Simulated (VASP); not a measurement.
# CaC2 (I4/mmm) in VASP: notebook

The runs below take CaC2 through single point, with PBEsol.

All numbers are computed with VASP 6.6.1; they aren't measurements. Logs are shortened: lines on timing, memory, paths and dates and some standing lists are left out, and cuts for length are marked.

**1. The cell of the first run**

It takes space group I4/mmm (No. 139, tetragonal). Conventional cell: a = 3.772 Å, b = 3.772 Å, c = 6.244 Å, α = 90.00°, β = 90.00°, γ = 90.00°. Within 3.3 Å of Ca (site symmetry 4/mmm) lie 10 C at 2.51 to 2.74 Å. C (site symmetry 4mm) has 1 C at 1.22 Å within 1.6 Å.

**2. Single point, PBEsol (strain -0.025 along x and y, -0.025 along z)**

The input, INCAR:

```
ALGO = Normal
EDIFF = 1E-6
ENCUT = 520
GGA = PS
ISIF = 2
ISMEAR = 0
LASPH = T
LCHARG = F
LREAL = F
LWAVE = F
NBANDS = 16
NELM = 80
PREC = Accurate
SIGMA = 0.05
```

The input, KPOINTS:

```
k-points
0
Gamma
  10 10 10
```

The input, POSCAR:

```
CaC2
1.0
   -1.8859411344      1.8859411344      3.1220584614
    1.8859411344     -1.8859411344      3.1220584614
    1.8859411344      1.8859411344     -3.1220584614
Ca C
1 2
Direct
    0.0000000000      0.0000000000      0.0000000000
    0.5978927200      0.5978927200      0.0000000000
    0.4021072800      0.4021072800      0.0000000000
```

Potentials or basis: VASP PAW PBE potentials, release 64 (Ca_sv, C).

Started as:

```sh
cat potpaw_PBE.64/Ca_sv/POTCAR potpaw_PBE.64/C/POTCAR > POTCAR
mpirun -np 1 vasp_std > vasp.out
```

OUTCAR:

```text
EDIFF = 1E-6
   ENCUT = 520
   GGA = PS
   ISIF = 2
   ISMEAR = 0
   LASPH = T
   LREAL = F
   NELM = 80
   PREC = Accurate

 ion  position               nearest neighbor table
   1  0.000  0.000  0.000-   2 2.51   3 2.51
   2  0.598  0.598  0.000-   3 1.22   1 2.51
   3  0.402  0.402  0.000-   2 1.22   1 2.51

  LATTYP: Found a body centered tetragonal cell.
 ALAT       =     3.7718822688
 C/A-ratio  =     1.6554379161

  Lattice vectors:

 A1 = (  -1.8859411344,   1.8859411344,   3.1220584614)
 A2 = (   1.8859411344,  -1.8859411344,   3.1220584614)
 A3 = (   1.8859411344,   1.8859411344,  -3.1220584614)

Analysis of symmetry for initial positions (statically):
=====================================================================
 Subroutine PRICEL returns:
 Original cell was already a primitive cell.

 Routine SETGRP: Setting up the symmetry group for a
 body centered tetragonal supercell.

 Subroutine GETGRP returns: Found 16 space group operations
 (whereof 16 operations were pure point group operations)
 out of a pool of 16 trial point group operations.

The static configuration has the point symmetry D_4h.

Analysis of symmetry for dynamics (positions and initial velocities):
=====================================================================
 Subroutine PRICEL returns:
 Original cell was already a primitive cell.

 Routine SETGRP: Setting up the symmetry group for a
 body centered tetragonal supercell.

 Subroutine GETGRP returns: Found 16 space group operations
 (whereof 16 operations were pure point group operations)
 out of a pool of 16 trial point group operations.

The dynamic configuration has the point symmetry D_4h.

 Subroutine INISYM returns: Found 16 space group operations
 (whereof 16 operations are pure point group operations),
 and found     1 'primitive' translations

----------------------------------------------------------------------------------------

                                     Primitive cell

  volume of cell :      44.4178

  direct lattice vectors                    reciprocal lattice vectors
    -1.885941134  1.885941134  3.122058461     0.000000000  0.265119622  0.160150749
     1.885941134 -1.885941134  3.122058461     0.265119622  0.000000000  0.160150749
     1.885941134  1.885941134 -3.122058461     0.265119622  0.265119622  0.000000000

  length of vectors
     4.106190079  4.106190079  4.106190079     0.309736462  0.309736462  0.374935765

  position of ions in fractional coordinates (direct lattice)
     0.000000000  0.000000000  0.000000000
     0.597892720  0.597892720  0.000000000
     0.402107280  0.402107280  0.000000000

  ion indices of the primitive-cell ions
   primitive index   ion index
                 1           1
                 2           2
                 3           3

----------------------------------------------------------------------------------------

 KPOINTS: k-points

Automatic generation of k-mesh.
 Grid dimensions read from file:
 generate k-points for:   10   10   10

 Generating k-lattice:

  Cartesian coordinates                     Fractional coordinates (reciprocal lattice)
     0.000000000  0.026511962  0.016015075     0.100000000  0.000000000  0.000000000
     0.026511962  0.000000000  0.016015075     0.000000000  0.100000000  0.000000000
     0.026511962  0.026511962  0.000000000     0.000000000  0.000000000  0.100000000

  Length of vectors
     0.030973646  0.030973646  0.037493576

  Shift w.r.t. Gamma in fractional coordinates (k-lattice)
     0.000000000  0.000000000  0.000000000

 Subroutine IBZKPT returns following result:
 ===========================================

 Found    102 irreducible k-points:

 Following reciprocal coordinates:
            Coordinates               Weight
  0.000000  0.000000  0.000000      1.000000
  0.100000  0.000000 -0.000000      8.000000
  0.200000  0.000000 -0.000000      8.000000
  0.300000  0.000000  0.000000      8.000000
  0.400000  0.000000  0.000000      8.000000
  0.500000  0.000000 -0.000000      4.000000
[... 16 lines left out ...]
  0.300000  0.300000  0.000000      8.000000
  0.400000  0.300000  0.000000     16.000000
 [... further k-points ...]
   k-points           NKPTS =    102   k-points in BZ     NKDIM =    102   number of bands    NBANDS=     16
   number of dos      NEDOS =    301   number of ions     NIONS =      3
   total plane-waves  NPLWV =  32768
   dimension x,y,z NGX =    32 NGY =   32 NGZ =   32
   dimension x,y,z NGXF=    64 NGYF=   64 NGZF=   64
   ions per type =               1   2
   NGX,Y,Z   is equivalent  to a cutoff of  12.96, 12.96, 12.96 a.u.
   NGXF,Y,Z  is equivalent  to a cutoff of  25.91, 25.91, 25.91 a.u.
 SYSTEM =  unknown system
   PREC   = accura    normal or accurate (medium, high low for compatibility)
   ISTART =      0    job   : 0-new  1-cont  2-samecut
   ICHARG =      2    charge: 1-file 2-atom 10-const
   ISPIN  =      1    spin polarized calculation?
   LNONCOLLINEAR =      F non collinear calculations
   LSORBIT =      F    spin-orbit coupling
   LASPH  =      T    aspherical Exc in radial PAW
   ENCUT  =  520.0 eV  38.22 Ry    6.18 a.u.   7.63  7.63  7.63*2*pi/ulx,y,z
   NELM   =     80;   NELMIN=  2; NELMDL= -5     # of ELM steps
   EDIFF  = 0.1E-05   stopping-criterion for ELM
   LREAL  =      F    real-space projection
   EDIFFG = 0.1E-04   stopping-criterion for IOM
   NSW    =      0    number of steps for IOM
   IBRION =     -1    ionic relax: 0-MD 1-quasi-New 2-CG
   NFREE  =      0    steps in history (QN), initial steepest desc. (CG)
   ISIF   =      2    stress and relaxation
   ISYM   =      2    0-nonsym 1-usesym 2-fastsym
   POTIM  = 0.5000    time-step for ionic-motion
   TEBEG  =    0.0;   TEEND  =   0.0 temperature during run
   PSTRESS=    0.0 pullay stress
   NELECT =      18.0000    total number of electrons
   NUPDOWN=      -1.0000    fix difference up-down
   EMIN   =  10.00;   EMAX   =-10.00  energy-range for DOS
   EFERMI =   0.00;   METHOD = LEGACY
   ISMEAR =     0;   SIGMA  =   0.05  broadening in eV -4-tet -1-fermi 0-gaus
   EFERMI_NEDOS =   21; number of points for ismear=-14 and -15
   IALGO  =     38    algorithm
   IMIX   =      4    mixing-type and parameters
     AMIX     =   0.40;   BMIX     =  1.00
     AMIX_MAG =   1.60;   BMIX_MAG =  1.00
  volume/ion in A,a.u.               =      14.81        99.92
  Fermi-wavevector in a.u.,A,eV,Ry     =   1.211472  2.289349 19.968773  1.467663
  Thomas-Fermi vector in A             =   2.346986
   LORBIT       =      0    0 simple, 1 ext, 2 COOP (PROOUT), +10 PAW based schemes
   GGA     = PS    functional components
   LHFCALC =     F    Hartree Fock is set to
   AEXX    =    0.0000 exact exchange contribution
   IVDW    =     0    specifies the selected vdW correction
   LEPSILON=     F    determine dielectric tensor
   LRPA    =     F    only Hartree local field effects (RPA)
 non-spin polarized calculation
 Gauss-broadening in eV      SIGMA  =   0.05
  energy-cutoff  :      520.00
  volume of cell :       44.42
 maximum number of plane-waves:      1207
   NGX = 15   NGY = 15   NGZ = 15

 number of electron      18.0000000 magnetization

 Free energy of the ion-electron system (eV)
  ---------------------------------------------------
  ext. energy  EPLUGINS =         0.00000000
  ---------------------------------------------------
  free energy    TOTEN  =       -21.10768794 eV

  energy without entropy =      -21.10768794  energy(sigma->0) =      -21.10768794

 E-fermi :   2.1164     XC(G=0):  -9.9231

 val. band max:        1.8212651128   @ k =  -0.4000  -0.4000   0.4000
 cond. band min:       2.8610302866   @ k =   0.5000   0.5000  -0.0000
 fundamental gap:      1.0397651739
 Fermi energy:         2.1163924177

 k-point     1 :       0.0000    0.0000    0.0000
  band No.  band energies     occupation
      1     -36.6561      2.00000
      2     -17.7626      2.00000
      3     -17.7626      2.00000
      4     -17.6353      2.00000
      5     -11.3722      2.00000
      6      -1.0964      2.00000
[... 8 lines left out ...]
     15      11.6681      0.00000
     16      11.6681      0.00000

 k-point     2 :       0.1000    0.0000   -0.0000
  band No.  band energies     occupation
      1     -36.6546      2.00000
      2     -17.7843      2.00000
      3     -17.7621      2.00000
      4     -17.6413      2.00000
      5     -11.3194      2.00000
      6      -1.3245      2.00000
[... 8 lines left out ...]
     15      11.3645      0.00000
     16      11.5164      0.00000

 k-point     3 :       0.2000    0.0000   -0.0000
  band No.  band energies     occupation
      1     -36.6506      2.00000
      2     -17.8422      2.00000
      3     -17.7608      2.00000
      4     -17.6545      2.00000
      5     -11.1803      2.00000
      6      -1.7583      2.00000
[... 8 lines left out ...]
     15      10.6407      0.00000
     16      11.0524      0.00000

 k-point     4 :       0.3000    0.0000    0.0000
  band No.  band energies     occupation
      1     -36.6456      2.00000
      2     -17.9138      2.00000
      3     -17.7591      2.00000
      4     -17.6684      2.00000
      5     -11.0062      2.00000
      6      -2.1869      2.00000
[... 8 lines left out ...]
     15       9.8506      0.00000
     16      10.2909      0.00000
[... 324 lines left out ...]
 k-point    22 :      -0.2000    0.2000    0.0000
  band No.  band energies     occupation
      1     -36.6474      2.00000
      2     -17.8480      2.00000
      3     -17.8001      2.00000
      4     -17.6513      2.00000
      5     -11.1205      2.00000
      6      -1.3495      2.00000
[... 8 lines left out ...]
     15       9.9225      0.00000
     16      11.7692      0.00000

 k-point    23 :       0.3000    0.3000    0.0000
  band No.  band energies     occupation
      1     -36.6367      2.00000
      2     -17.8916      2.00000
      3     -17.8677      2.00000
      4     -17.6926      2.00000
      5     -10.9135      2.00000
      6      -2.2429      2.00000
[... 8 lines left out ...]
     15      10.0706      0.00000
     16      10.6120      0.00000

 k-point    24 :       0.4000    0.3000    0.0000
  band No.  band energies     occupation
      1     -36.6343      2.00000
      2     -17.9189      2.00000
      3     -17.8607      2.00000
      4     -17.6931      2.00000
      5     -10.9163      2.00000
      6      -1.9990      2.00000
[... 8 lines left out ...]
     15      10.2716      0.00000
     16      10.6424      0.00000

 [... further k-points ...]

------------------------ aborting loop because EDIFF is reached ----------------------------------------

  FORCE on cell =-STRESS in cart. coord.  units (eV):
  Direction    XX          YY          ZZ          XY          YZ          ZX
  --------------------------------------------------------------------------------------
  -------------------------------------------------------------------------------------
  Total        0.6000516      0.6000516      4.8091538      0.0000000      0.0000000      0.0000000
  in kB       21.6442160     21.6442160    173.4690328      0.0000000      0.0000000      0.0000000
  external PRESSURE =      72.2524882 kB  Pullay stress =       0.0000000 kB

 VOLUME and BASIS-vectors are now :
 -----------------------------------------------------------------------------
  energy-cutoff  :      520.00
  volume of cell :       44.42
      direct lattice vectors                 reciprocal lattice vectors
    -1.885941134  1.885941134  3.122058461     0.000000000  0.265119622  0.160150749
     1.885941134 -1.885941134  3.122058461     0.265119622  0.000000000  0.160150749
     1.885941134  1.885941134 -3.122058461     0.265119622  0.265119622  0.000000000

 POSITION                                       TOTAL-FORCE (eV/Angst)
 -----------------------------------------------------------------------------------
      0.00000      0.00000      0.00000        -0.000000     -0.000000     -0.000000
      0.00000      0.00000      3.73331        -0.000000     -0.000000      3.145211
      0.00000      0.00000      2.51080         0.000000      0.000000     -3.145211
 -----------------------------------------------------------------------------------
    total drift:                                0.000000      0.000000      0.000000

  FREE ENERGIE OF THE ION-ELECTRON SYSTEM (eV)
  ---------------------------------------------------
  free  energy   TOTEN  =       -21.1076879434 eV

  energy  without entropy=      -21.1076879434  energy(sigma->0) =      -21.10768794
```

It took 47 s on 1 thread of Intel Xeon 8481C, shared host; peak memory 0.22 GiB.

What came out:

```yaml
Free_energy: -21.1077 eV
Pressure: 7.2 GPa
Largest_force: 3.145 eV/Å
Band_gap_on_the_k_mesh: 1.04 eV (least direct gap 2.19 eV)
```

Forces on the atoms (eV/Å):
```
Ca   0.000  0.000  0.000
C    0.000  0.000  3.145
C    0.000  0.000 -3.145
```

Stress tensor (GPa, compression positive):
```
 2.16  0.00  0.00
 0.00  2.16  0.00
 0.00  0.00 17.35
```

Caveat: the cell differs from its parent crystal (strain -0.025 along x and y, -0.025 along z); the stress differs along the axes, from 2 to 17 GPa; the PAW data sets were made with another functional, which shifts forces and pressure a little.

**3. Single point, PBEsol (strain -0.025 along x and y, +0.050 along z)**

The input, INCAR:

```
SYSTEM = CaC2
PREC = Accurate
ENCUT = 520
EDIFF = 1E-6
ISMEAR = 0
SIGMA = 0.05
LREAL = .False.
LASPH = .True.
NELM = 80
ALGO = Normal
ISIF = 2
LWAVE = .False.
LCHARG = .True.
GGA = PS
LELF = .True.
LVHAR = .True.
NBANDS = 16
```

The input, KPOINTS:

```
regular mesh
0
Gamma
  10 10 10
  0 0 0
```

The input, POSCAR:

```
CaC2
1.0
   -1.8859411344      1.8859411344      3.3622168046
    1.8859411344     -1.8859411344      3.3622168046
    1.8859411344      1.8859411344     -3.3622168046
Ca C
1 2
Direct
    0.0000000000      0.0000000000      0.0000000000
    0.5978927200      0.5978927200      0.0000000000
    0.4021072800      0.4021072800      0.0000000000
```

Potentials or basis: VASP PAW PBE potentials, release 64 (Ca_sv, C).

Started as:

```sh
cat potpaw_PBE.64/Ca_sv/POTCAR potpaw_PBE.64/C/POTCAR > POTCAR
mpirun -np 1 vasp_std > vasp.out
```

It took 33 s on 1 thread of Intel Xeon 8481C, shared host; peak memory 0.22 GiB.

It converged, with:

```yaml
Free_energy: -21.0048 eV
Pressure: -6.7 GPa
Largest_force: 3.168 eV/Å
Band_gap_on_the_k_mesh: 0.74 eV (least direct gap 1.88 eV)
```

Forces in eV/Å, atoms in the order of the input:
```
Ca   0.000  0.000  0.000
C    0.000  0.000 -3.168
C    0.000  0.000  3.168
```

Stress tensor (GPa, compression positive):
```
  1.17   0.00   0.00
  0.00   1.17   0.00
  0.00   0.00 -22.58
```

Levels at points of the mesh, in eV from the valence-band top:
| k point | band 6 | band 7 | band 8 | band 9 | band 10 | band 11 | band 12 | band 13 |
| --- | --- | --- | --- | --- | --- | --- | --- | --- |
| (0.00, 0.00, 0.00) | -2.94 | -2.79 | -1.04 | -1.04 | 2.84 | 2.84 | 3.77 | 5.18 |
| (0.50, 0.00, 0.00) | -4.64 | -2.73 | -1.97 | -1.15 | 4.18 | 5.29 | 5.84 | 6.10 |
| (0.50, 0.50, 0.00) | -3.53 | -2.86 | -1.80 | -1.13 | 0.74 | 4.58 | 6.36 | 7.11 |
| (0.50, 0.50, 0.50) | -5.12 | -1.62 | -1.62 | 0.00 | 2.89 | 5.69 | 5.69 | 5.72 |

Caveat: the cell differs from its parent crystal (strain -0.025 along x and y, +0.050 along z); the stress differs along the axes, from -23 to 1 GPa; the PAW data sets were made with another functional, which shifts forces and pressure a little. A k mesh can miss the band edges.
